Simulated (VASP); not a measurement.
# NbZn3 (Pm-3m) in VASP: single point with PBEsol

Aim: the single point of NbZn3 with PBEsol.

All numbers are computed with VASP 6.6.1; they aren't measurements. Logs are shortened: lines on timing, memory, paths and dates and some standing lists are left out, and cuts for length are marked.

### 1 The cell of the first run

The structure is cubic, space group Pm-3m (No. 221). The conventional cell has a = 3.934 Å, b = 3.934 Å, c = 3.934 Å, α = 90.00°, β = 90.00°, γ = 90.00°. Nb (site symmetry m-3m) has 12 Zn at 2.78 Å within 3.7 Å. Within 3.7 Å of Zn (site symmetry 4/mmm) lie 4 Nb at 2.78 Å and 8 Zn at 2.78 Å.

### 2 Single point, PBEsol

Contents of INCAR:

```
SYSTEM = NbZn3
  ALGO = Normal
  EDIFF = 1E-6
  ENCUT = 500
  GGA = PS
  GGA_COMPAT = .False.
  ISIF = 2
  ISMEAR = -1
  LASPH = .True.
  LCHARG = .False.
  LREAL = .False.
  LWAVE = .False.
  NBANDS = 32
  NELM = 120
  PREC = Accurate
  SIGMA = 0.1
```

Contents of KPOINTS:

```
k-points
0
Gamma
  6 6 6
  0 0 0
```

Contents of POSCAR:

```
NbZn3
1.0
    3.9340000000      0.0000000000      0.0000000000
    0.0000000000      3.9340000000      0.0000000000
    0.0000000000      0.0000000000      3.9340000000
Nb Zn
1 3
Direct
    0.0000000000      0.0000000000      0.0000000000
    0.0000000000      0.5000000000      0.5000000000
    0.5000000000      0.0000000000      0.5000000000
    0.5000000000      0.5000000000      0.0000000000
```

Potentials or basis: VASP PAW PBE potentials, release 64 (Nb_sv, Zn).

Started as:

```sh
$ cat potpaw_PBE.64/Nb_sv/POTCAR potpaw_PBE.64/Zn/POTCAR > POTCAR
$ mpirun -np 1 vasp_std > vasp.out
```

OUTCAR:

```text
SYSTEM = NbZn3
   EDIFF = 1E-6
   ENCUT = 500
   GGA = PS
   ISIF = 2
   ISMEAR = -1
   LASPH = .True.
   LREAL = .False.
   NELM = 120
   PREC = Accurate

 ion  position               nearest neighbor table
   1  0.000  0.000  0.000-   2 2.78   3 2.78   4 2.78   2 2.78   3 2.78   2 2.78   4 2.78   2 2.78
                             3 2.78   4 2.78   3 2.78   4 2.78
   2  0.000  0.500  0.500-   1 2.78   3 2.78   4 2.78   1 2.78   4 2.78   1 2.78   3 2.78   1 2.78
                             3 2.78   4 2.78   4 2.78   3 2.78
   3  0.500  0.000  0.500-   1 2.78   2 2.78   4 2.78   1 2.78   4 2.78   2 2.78   4 2.78   4 2.78
                             1 2.78   2 2.78   1 2.78   2 2.78
   4  0.500  0.500  0.000-   1 2.78   2 2.78   3 2.78   2 2.78   3 2.78   1 2.78   3 2.78   3 2.78
                             1 2.78   2 2.78   2 2.78   1 2.78

  LATTYP: Found a simple cubic cell.
 ALAT       =     3.9340000000

  Lattice vectors:

 A1 = (   3.9340000000,   0.0000000000,   0.0000000000)
 A2 = (   0.0000000000,   3.9340000000,   0.0000000000)
 A3 = (   0.0000000000,   0.0000000000,   3.9340000000)

Analysis of symmetry for initial positions (statically):
=====================================================================
 Subroutine PRICEL returns:
 Original cell was already a primitive cell.

 Routine SETGRP: Setting up the symmetry group for a
 simple cubic supercell.

 Subroutine GETGRP returns: Found 48 space group operations
 (whereof 48 operations were pure point group operations)
 out of a pool of 48 trial point group operations.

The static configuration has the point symmetry O_h .

Analysis of symmetry for dynamics (positions and initial velocities):
=====================================================================
 Subroutine PRICEL returns:
 Original cell was already a primitive cell.

 Routine SETGRP: Setting up the symmetry group for a
 simple cubic supercell.

 Subroutine GETGRP returns: Found 48 space group operations
 (whereof 48 operations were pure point group operations)
 out of a pool of 48 trial point group operations.

The dynamic configuration has the point symmetry O_h .

 Subroutine INISYM returns: Found 48 space group operations
 (whereof 48 operations are pure point group operations),
 and found     1 'primitive' translations

----------------------------------------------------------------------------------------
[... 90 lines left out ...]
   ENCUT  =  500.0 eV  36.75 Ry    6.06 a.u.   7.17  7.17  7.17*2*pi/ulx,y,z
   NELM   =    120;   NELMIN=  2; NELMDL= -5     # of ELM steps
   EDIFF  = 0.1E-05   stopping-criterion for ELM
   LREAL  =      F    real-space projection
   EDIFFG = 0.1E-04   stopping-criterion for IOM
   NSW    =      0    number of steps for IOM
   IBRION =     -1    ionic relax: 0-MD 1-quasi-New 2-CG
   NFREE  =      0    steps in history (QN), initial steepest desc. (CG)
   ISIF   =      2    stress and relaxation
   ISYM   =      2    0-nonsym 1-usesym 2-fastsym
   POTIM  = 0.5000    time-step for ionic-motion
   TEBEG  =    0.0;   TEEND  =   0.0 temperature during run
   PSTRESS=    0.0 pullay stress
   NELECT =      49.0000    total number of electrons
   NUPDOWN=      -1.0000    fix difference up-down
   EMIN   =  10.00;   EMAX   =-10.00  energy-range for DOS
   EFERMI =   0.00;   METHOD = LEGACY
   ISMEAR =    -1;   SIGMA  =   0.10  broadening in eV -4-tet -1-fermi 0-gaus
   EFERMI_NEDOS =   21; number of points for ismear=-14 and -15
   IALGO  =     38    algorithm
   IMIX   =      4    mixing-type and parameters
     AMIX     =   0.40;   BMIX     =  1.00
     AMIX_MAG =   1.60;   BMIX_MAG =  1.00
  volume/ion in A,a.u.               =      15.22       102.72
  Fermi-wavevector in a.u.,A,eV,Ry     =   1.522787  2.877650 31.550282  2.318880
  Thomas-Fermi vector in A             =   2.631319
   LORBIT       =      0    0 simple, 1 ext, 2 COOP (PROOUT), +10 PAW based schemes
   GGA     = PS    functional components
   LHFCALC =     F    Hartree Fock is set to
   AEXX    =    0.0000 exact exchange contribution
   IVDW    =     0    specifies the selected vdW correction
   LEPSILON=     F    determine dielectric tensor
   LRPA    =     F    only Hartree local field effects (RPA)
 non-spin polarized calculation
  energy-cutoff  :      500.00
  volume of cell :       60.88
 maximum number of plane-waves:      1568
 NGX is ok and might be reduce to    30
   NGX = 15   NGY = 15   NGZ = 15

 number of electron      48.9999994 magnetization

 Free energy of the ion-electron system (eV)
  ---------------------------------------------------
  ext. energy  EPLUGINS =         0.00000000
  ---------------------------------------------------
  free energy    TOTEN  =       -16.36980969 eV

  energy without entropy =      -16.30652022  energy(sigma->0) =      -16.33816496

 E-fermi :   5.1593     XC(G=0): -12.2178

 val. band max:        5.1197437091   @ k =   0.5000   0.3333   0.0000
 cond. band min:       5.1613905209   @ k =   0.1667   0.1667   0.1667
 fundamental gap:      0.0416468118
 Fermi energy:         5.1593120480

 k-point     1 :       0.0000    0.0000    0.0000
  band No.  band energies     occupation
      1     -49.4118      2.00000
      2     -25.5006      2.00000
      3     -25.5006      2.00000
      4     -25.5006      2.00000
      5      -4.0716      2.00000
      6      -2.3974      2.00000
[... 689 lines left out ...]
     31      10.3379      0.00000
     32      10.3379      0.00000

------------------------ aborting loop because EDIFF is reached ----------------------------------------

  FORCE on cell =-STRESS in cart. coord.  units (eV):
  Direction    XX          YY          ZZ          XY          YZ          ZX
  --------------------------------------------------------------------------------------
  -------------------------------------------------------------------------------------
  Total       -1.9349029     -1.9349029     -1.9349029      0.0000000      0.0000000      0.0000000
  in kB      -50.9174552    -50.9174552    -50.9174552      0.0000000      0.0000000      0.0000000
  external PRESSURE =     -50.9174552 kB  Pullay stress =       0.0000000 kB

 VOLUME and BASIS-vectors are now :
 -----------------------------------------------------------------------------
  energy-cutoff  :      500.00
  volume of cell :       60.88
      direct lattice vectors                 reciprocal lattice vectors
     3.934000000  0.000000000  0.000000000     0.254194204  0.000000000  0.000000000
     0.000000000  3.934000000  0.000000000     0.000000000  0.254194204  0.000000000
     0.000000000  0.000000000  3.934000000     0.000000000  0.000000000  0.254194204

 POSITION                                       TOTAL-FORCE (eV/Angst)
 -----------------------------------------------------------------------------------
      0.00000      0.00000      0.00000         0.000000      0.000000      0.000000
      0.00000      1.96700      1.96700         0.000000      0.000000      0.000000
      1.96700      0.00000      1.96700         0.000000      0.000000      0.000000
      1.96700      1.96700      0.00000         0.000000      0.000000      0.000000
 -----------------------------------------------------------------------------------
    total drift:                                0.000000      0.000000     -0.000000

  FREE ENERGIE OF THE ION-ELECTRON SYSTEM (eV)
  ---------------------------------------------------
  free  energy   TOTEN  =       -16.3698096950 eV

  energy  without entropy=      -16.3065202177  energy(sigma->0) =      -16.33816496
```

Run time: 22 s. Hardware: 1 thread of Intel Xeon Platinum 8375C at 2.90GHz (Ice Lake), shared host; peak memory 0.18 GiB.

Results:

| Quantity | Value |
| --- | --- |
| Free energy | -16.3698 eV |
| Pressure | -5.1 GPa |
| Band gap on the k mesh | zero (an odd number of electrons rules out a gap without spin polarisation) |

Caveat: the cell stands under tension; the PAW data sets were made with another functional, which shifts forces and pressure a little.

The gap in the log of VASP goes by the Fermi energy; the results here count the filled bands.